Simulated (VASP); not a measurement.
# YSe (Fm-3m) in VASP: single point with PBEsol

Aim: the single point of YSe with PBEsol.

Program: VASP 6.6.1. These are calculated values, not measurements. Logs are shortened: lines on timing, memory, paths and dates and some standing lists are left out, and cuts for length are marked.

### Step 1. The cell of the first run

The structure is cubic, space group Fm-3m (No. 225). Conventional cell: a = 5.703 Å, b = 5.703 Å, c = 5.703 Å, α = 90.00°, β = 90.00°, γ = 90.00°. Y (site symmetry m-3m) has 6 Se at 2.85 Å within 3.8 Å. Within 3.8 Å of Se (site symmetry m-3m) lie 6 Y at 2.85 Å.

### Step 2. Single point, PBEsol

INCAR

```
SYSTEM = YSe
ALGO     = Normal         ! electronic algorithm
EDIFF    = 1E-6           ! SCF threshold, eV
ENCUT    = 500            ! plane-wave cutoff, eV
GGA      = PS             ! functional
GGA_COMPAT= .FALSE.      
ISIF     = 2              ! what is computed and relaxed
ISMEAR   = 0              ! smearing method
LASPH    = .TRUE.         ! aspherical terms in the spheres
LCHARG   = .FALSE.        ! write CHGCAR
LREAL    = .FALSE.        ! projectors in reciprocal space
LWAVE    = .FALSE.        ! write WAVECAR
NBANDS   = 16             ! bands
NELM     = 120            ! most SCF steps
PREC     = Accurate       ! precision mode
SIGMA    = 0.02           ! smearing width, eV
```

KPOINTS

```
k-points
0
G
  10 10 10
  0 0 0
```

POSCAR

```
YSe
1.0
    0.0000000000      2.8515000000      2.8515000000
    2.8515000000      0.0000000000      2.8515000000
    2.8515000000      2.8515000000      0.0000000000
Y Se
1 1
Direct
    0.5000000000      0.5000000000      0.5000000000
    0.0000000000      0.0000000000      0.0000000000
```

Potentials or basis: VASP PAW PBE potentials, release 64 (Y_sv, Se).

Command:

```sh
cat potpaw_PBE.64/Y_sv/POTCAR potpaw_PBE.64/Se/POTCAR > POTCAR
mpirun -np 1 vasp_std > vasp.out
```

OUTCAR:

```text
SYSTEM = YSe
   EDIFF = 1E-6
   ENCUT = 500
   GGA = PS
   ISIF = 2
   ISMEAR = 0
   LASPH = .TRUE.
   LREAL = .FALSE.
   NELM = 120
   PREC = Accurate

 ion  position               nearest neighbor table
   1  0.500  0.500  0.500-   2 2.85   2 2.85   2 2.85   2 2.85   2 2.85   2 2.85
   2  0.000  0.000  0.000-   1 2.85   1 2.85   1 2.85   1 2.85   1 2.85   1 2.85

  LATTYP: Found a face centered cubic cell.
 ALAT       =     5.7030000000

  Lattice vectors:

 A1 = (   0.0000000000,   2.8515000000,   2.8515000000)
 A2 = (   2.8515000000,   0.0000000000,   2.8515000000)
 A3 = (   2.8515000000,   2.8515000000,   0.0000000000)

Analysis of symmetry for initial positions (statically):
=====================================================================
 Subroutine PRICEL returns:
 Original cell was already a primitive cell.

 Routine SETGRP: Setting up the symmetry group for a
 face centered cubic supercell.

 Subroutine GETGRP returns: Found 48 space group operations
 (whereof 48 operations were pure point group operations)
 out of a pool of 48 trial point group operations.

The static configuration has the point symmetry O_h .

Analysis of symmetry for dynamics (positions and initial velocities):
=====================================================================
 Subroutine PRICEL returns:
 Original cell was already a primitive cell.

 Routine SETGRP: Setting up the symmetry group for a
 face centered cubic supercell.

 Subroutine GETGRP returns: Found 48 space group operations
 (whereof 48 operations were pure point group operations)
 out of a pool of 48 trial point group operations.

The dynamic configuration has the point symmetry O_h .

 Subroutine INISYM returns: Found 48 space group operations
 (whereof 48 operations are pure point group operations),
 and found     1 'primitive' translations

----------------------------------------------------------------------------------------

                                     Primitive cell

  volume of cell :      46.3714

  direct lattice vectors                    reciprocal lattice vectors
     0.000000000  2.851500000  2.851500000    -0.175346309  0.175346309  0.175346309
     2.851500000  0.000000000  2.851500000     0.175346309 -0.175346309  0.175346309
     2.851500000  2.851500000  0.000000000     0.175346309  0.175346309 -0.175346309

  length of vectors
     4.032629973  4.032629973  4.032629973     0.303708716  0.303708716  0.303708716

  position of ions in fractional coordinates (direct lattice)
     0.500000000  0.500000000  0.500000000
     0.000000000  0.000000000  0.000000000

  ion indices of the primitive-cell ions
   primitive index   ion index
                 1           1
                 2           2

----------------------------------------------------------------------------------------

 KPOINTS: k-points

Automatic generation of k-mesh.
 Grid dimensions read from file:
 generate k-points for:   10   10   10

 Generating k-lattice:

  Cartesian coordinates                     Fractional coordinates (reciprocal lattice)
    -0.017534631  0.017534631  0.017534631     0.100000000  0.000000000  0.000000000
     0.017534631 -0.017534631  0.017534631     0.000000000  0.100000000  0.000000000
     0.017534631  0.017534631 -0.017534631     0.000000000  0.000000000  0.100000000

  Length of vectors
     0.030370872  0.030370872  0.030370872

  Shift w.r.t. Gamma in fractional coordinates (k-lattice)
     0.000000000  0.000000000  0.000000000

 Subroutine IBZKPT returns following result:
 ===========================================

 Found     47 irreducible k-points:

 Following reciprocal coordinates:
            Coordinates               Weight
  0.000000  0.000000  0.000000      1.000000
  0.100000  0.000000  0.000000      8.000000
  0.200000  0.000000  0.000000      8.000000
  0.300000  0.000000  0.000000      8.000000
  0.400000  0.000000  0.000000      8.000000
  0.500000  0.000000  0.000000      4.000000
[... 16 lines left out ...]
  0.300000  0.300000  0.000000      6.000000
  0.400000  0.300000  0.000000     24.000000
 [... further k-points ...]
   k-points           NKPTS =     47   k-points in BZ     NKDIM =     47   number of bands    NBANDS=     16
   number of dos      NEDOS =    301   number of ions     NIONS =      2
   total plane-waves  NPLWV =  27000
   dimension x,y,z NGX =    30 NGY =   30 NGZ =   30
   dimension x,y,z NGXF=    60 NGYF=   60 NGZF=   60
   ions per type =               1   1
   NGX,Y,Z   is equivalent  to a cutoff of  12.37, 12.37, 12.37 a.u.
   NGXF,Y,Z  is equivalent  to a cutoff of  24.74, 24.74, 24.74 a.u.
 SYSTEM =  YSe
   PREC   = accura    normal or accurate (medium, high low for compatibility)
   ISTART =      0    job   : 0-new  1-cont  2-samecut
   ICHARG =      2    charge: 1-file 2-atom 10-const
   ISPIN  =      1    spin polarized calculation?
   LNONCOLLINEAR =      F non collinear calculations
   LSORBIT =      F    spin-orbit coupling
   LASPH  =      T    aspherical Exc in radial PAW
   ENCUT  =  500.0 eV  36.75 Ry    6.06 a.u.   7.35  7.35  7.35*2*pi/ulx,y,z
   NELM   =    120;   NELMIN=  2; NELMDL= -5     # of ELM steps
   EDIFF  = 0.1E-05   stopping-criterion for ELM
   LREAL  =      F    real-space projection
   EDIFFG = 0.1E-04   stopping-criterion for IOM
   NSW    =      0    number of steps for IOM
   IBRION =     -1    ionic relax: 0-MD 1-quasi-New 2-CG
   NFREE  =      0    steps in history (QN), initial steepest desc. (CG)
   ISIF   =      2    stress and relaxation
   ISYM   =      2    0-nonsym 1-usesym 2-fastsym
   POTIM  = 0.5000    time-step for ionic-motion
   TEBEG  =    0.0;   TEEND  =   0.0 temperature during run
   PSTRESS=    0.0 pullay stress
   NELECT =      17.0000    total number of electrons
   NUPDOWN=      -1.0000    fix difference up-down
   EMIN   =  10.00;   EMAX   =-10.00  energy-range for DOS
   EFERMI =   0.00;   METHOD = LEGACY
   ISMEAR =     0;   SIGMA  =   0.02  broadening in eV -4-tet -1-fermi 0-gaus
   EFERMI_NEDOS =   21; number of points for ismear=-14 and -15
   IALGO  =     38    algorithm
   IMIX   =      4    mixing-type and parameters
     AMIX     =   0.40;   BMIX     =  1.00
     AMIX_MAG =   1.60;   BMIX_MAG =  1.00
  volume/ion in A,a.u.               =      23.19       156.46
  Fermi-wavevector in a.u.,A,eV,Ry     =   1.171677  2.214148 18.678433  1.372826
  Thomas-Fermi vector in A             =   2.308117
   LORBIT       =      0    0 simple, 1 ext, 2 COOP (PROOUT), +10 PAW based schemes
   GGA     = PS    functional components
   LHFCALC =     F    Hartree Fock is set to
   AEXX    =    0.0000 exact exchange contribution
   IVDW    =     0    specifies the selected vdW correction
   LEPSILON=     F    determine dielectric tensor
   LRPA    =     F    only Hartree local field effects (RPA)
 non-spin polarized calculation
 Gauss-broadening in eV      SIGMA  =   0.02
  energy-cutoff  :      500.00
  volume of cell :       46.37
 maximum number of plane-waves:      1243
 NGX is ok and might be reduce to    30
   NGX = 15   NGY = 15   NGZ = 15

 number of electron      17.0000002 magnetization

 Free energy of the ion-electron system (eV)
  ---------------------------------------------------
  ext. energy  EPLUGINS =         0.00000000
  ---------------------------------------------------
  free energy    TOTEN  =       -14.38192250 eV

  energy without entropy =      -14.38161403  energy(sigma->0) =      -14.38176826

 E-fermi :   6.0355     XC(G=0): -10.4297

 val. band max:        6.0273805487   @ k =  -0.3000   0.5000   0.2000
 cond. band min:       6.0410962618   @ k =  -0.1000   0.1000   0.0000
 fundamental gap:      0.0137157131
 Fermi energy:         6.0355043244

 k-point     1 :       0.0000    0.0000    0.0000
  band No.  band energies     occupation
      1     -37.4838      2.00000
      2     -17.4758      2.00000
      3     -17.4758      2.00000
      4     -17.4758      2.00000
      5      -9.2066      2.00000
      6       3.0215      2.00000
[... 8 lines left out ...]
     15      12.1459      0.00000
     16      18.2077      0.00000

 k-point     2 :       0.1000    0.0000    0.0000
  band No.  band energies     occupation
      1     -37.4820      2.00000
      2     -17.5074      2.00000
      3     -17.4777      2.00000
      4     -17.4777      2.00000
      5      -9.1094      2.00000
      6       2.3596      2.00000
[... 8 lines left out ...]
     15      12.5618      0.00000
     16      16.9244      0.00000

 k-point     3 :       0.2000    0.0000    0.0000
  band No.  band energies     occupation
      1     -37.4775      2.00000
      2     -17.5882      2.00000
      3     -17.4825      2.00000
      4     -17.4825      2.00000
      5      -8.8473      2.00000
      6       1.1765      2.00000
[... 8 lines left out ...]
     15      13.3673      0.00000
     16      15.5851      0.00000

 k-point     4 :       0.3000    0.0000    0.0000
  band No.  band energies     occupation
      1     -37.4720      2.00000
      2     -17.6846      2.00000
      3     -17.4884      2.00000
      4     -17.4884      2.00000
      5      -8.5034      2.00000
      6       0.0972      2.00000
[... 8 lines left out ...]
     15      13.3037      0.00000
     16      14.2104      0.00000
[... 324 lines left out ...]
 k-point    22 :      -0.2000    0.2000    0.0000
  band No.  band energies     occupation
      1     -37.4701      2.00000
      2     -17.6656      2.00000
      3     -17.5416      2.00000
      4     -17.4841      2.00000
      5      -8.4758      2.00000
      6       0.0858      2.00000
[... 8 lines left out ...]
     15      13.6351      0.00000
     16      13.6535      0.00000

 k-point    23 :       0.3000    0.3000    0.0000
  band No.  band energies     occupation
      1     -37.4681      2.00000
      2     -17.6411      2.00000
      3     -17.5330      2.00000
      4     -17.5330      2.00000
      5      -8.6078      2.00000
      6       0.2019      2.00000
[... 8 lines left out ...]
     15      13.2648      0.00000
     16      14.6146      0.00000

 k-point    24 :       0.4000    0.3000    0.0000
  band No.  band energies     occupation
      1     -37.4646      2.00000
      2     -17.6722      2.00000
      3     -17.5497      2.00000
      4     -17.5417      2.00000
      5      -8.5254      2.00000
      6       0.1858      2.00000
[... 8 lines left out ...]
     15      13.1848      0.00000
     16      14.5569      0.00000

 [... further k-points ...]

------------------------ aborting loop because EDIFF is reached ----------------------------------------

  FORCE on cell =-STRESS in cart. coord.  units (eV):
  Direction    XX          YY          ZZ          XY          YZ          ZX
  --------------------------------------------------------------------------------------
  -------------------------------------------------------------------------------------
  Total       -0.1567202     -0.1567202     -0.1567202     -0.0000000      0.0000000     -0.0000000
  in kB       -5.4148361     -5.4148361     -5.4148361     -0.0000000      0.0000000     -0.0000000
  external PRESSURE =      -5.4148361 kB  Pullay stress =       0.0000000 kB

 VOLUME and BASIS-vectors are now :
 -----------------------------------------------------------------------------
  energy-cutoff  :      500.00
  volume of cell :       46.37
      direct lattice vectors                 reciprocal lattice vectors
     0.000000000  2.851500000  2.851500000    -0.175346309  0.175346309  0.175346309
     2.851500000  0.000000000  2.851500000     0.175346309 -0.175346309  0.175346309
     2.851500000  2.851500000  0.000000000     0.175346309  0.175346309 -0.175346309

 POSITION                                       TOTAL-FORCE (eV/Angst)
 -----------------------------------------------------------------------------------
      2.85150      2.85150      2.85150        -0.000000      0.000000     -0.000000
      0.00000      0.00000      0.00000         0.000000     -0.000000      0.000000
 -----------------------------------------------------------------------------------
    total drift:                                0.000000     -0.000000      0.000000

  FREE ENERGIE OF THE ION-ELECTRON SYSTEM (eV)
  ---------------------------------------------------
  free  energy   TOTEN  =       -14.3819224982 eV

  energy  without entropy=      -14.3816140282  energy(sigma->0) =      -14.38176826
```

It took 50 s on 1 thread of Intel Xeon 8481C, shared host; peak memory 0.2 GiB.

What came out:

```
Free energy            : -14.3819 eV
Pressure               : -0.5 GPa
Band gap on the k mesh : zero (an odd number of electrons rules out a gap without spin polarisation)
```

Caveat: the PAW data sets were made with another functional, which shifts forces and pressure a little; an odd number of electrons without spin polarisation forces a metal; a magnetic or distorted state may lie lower.
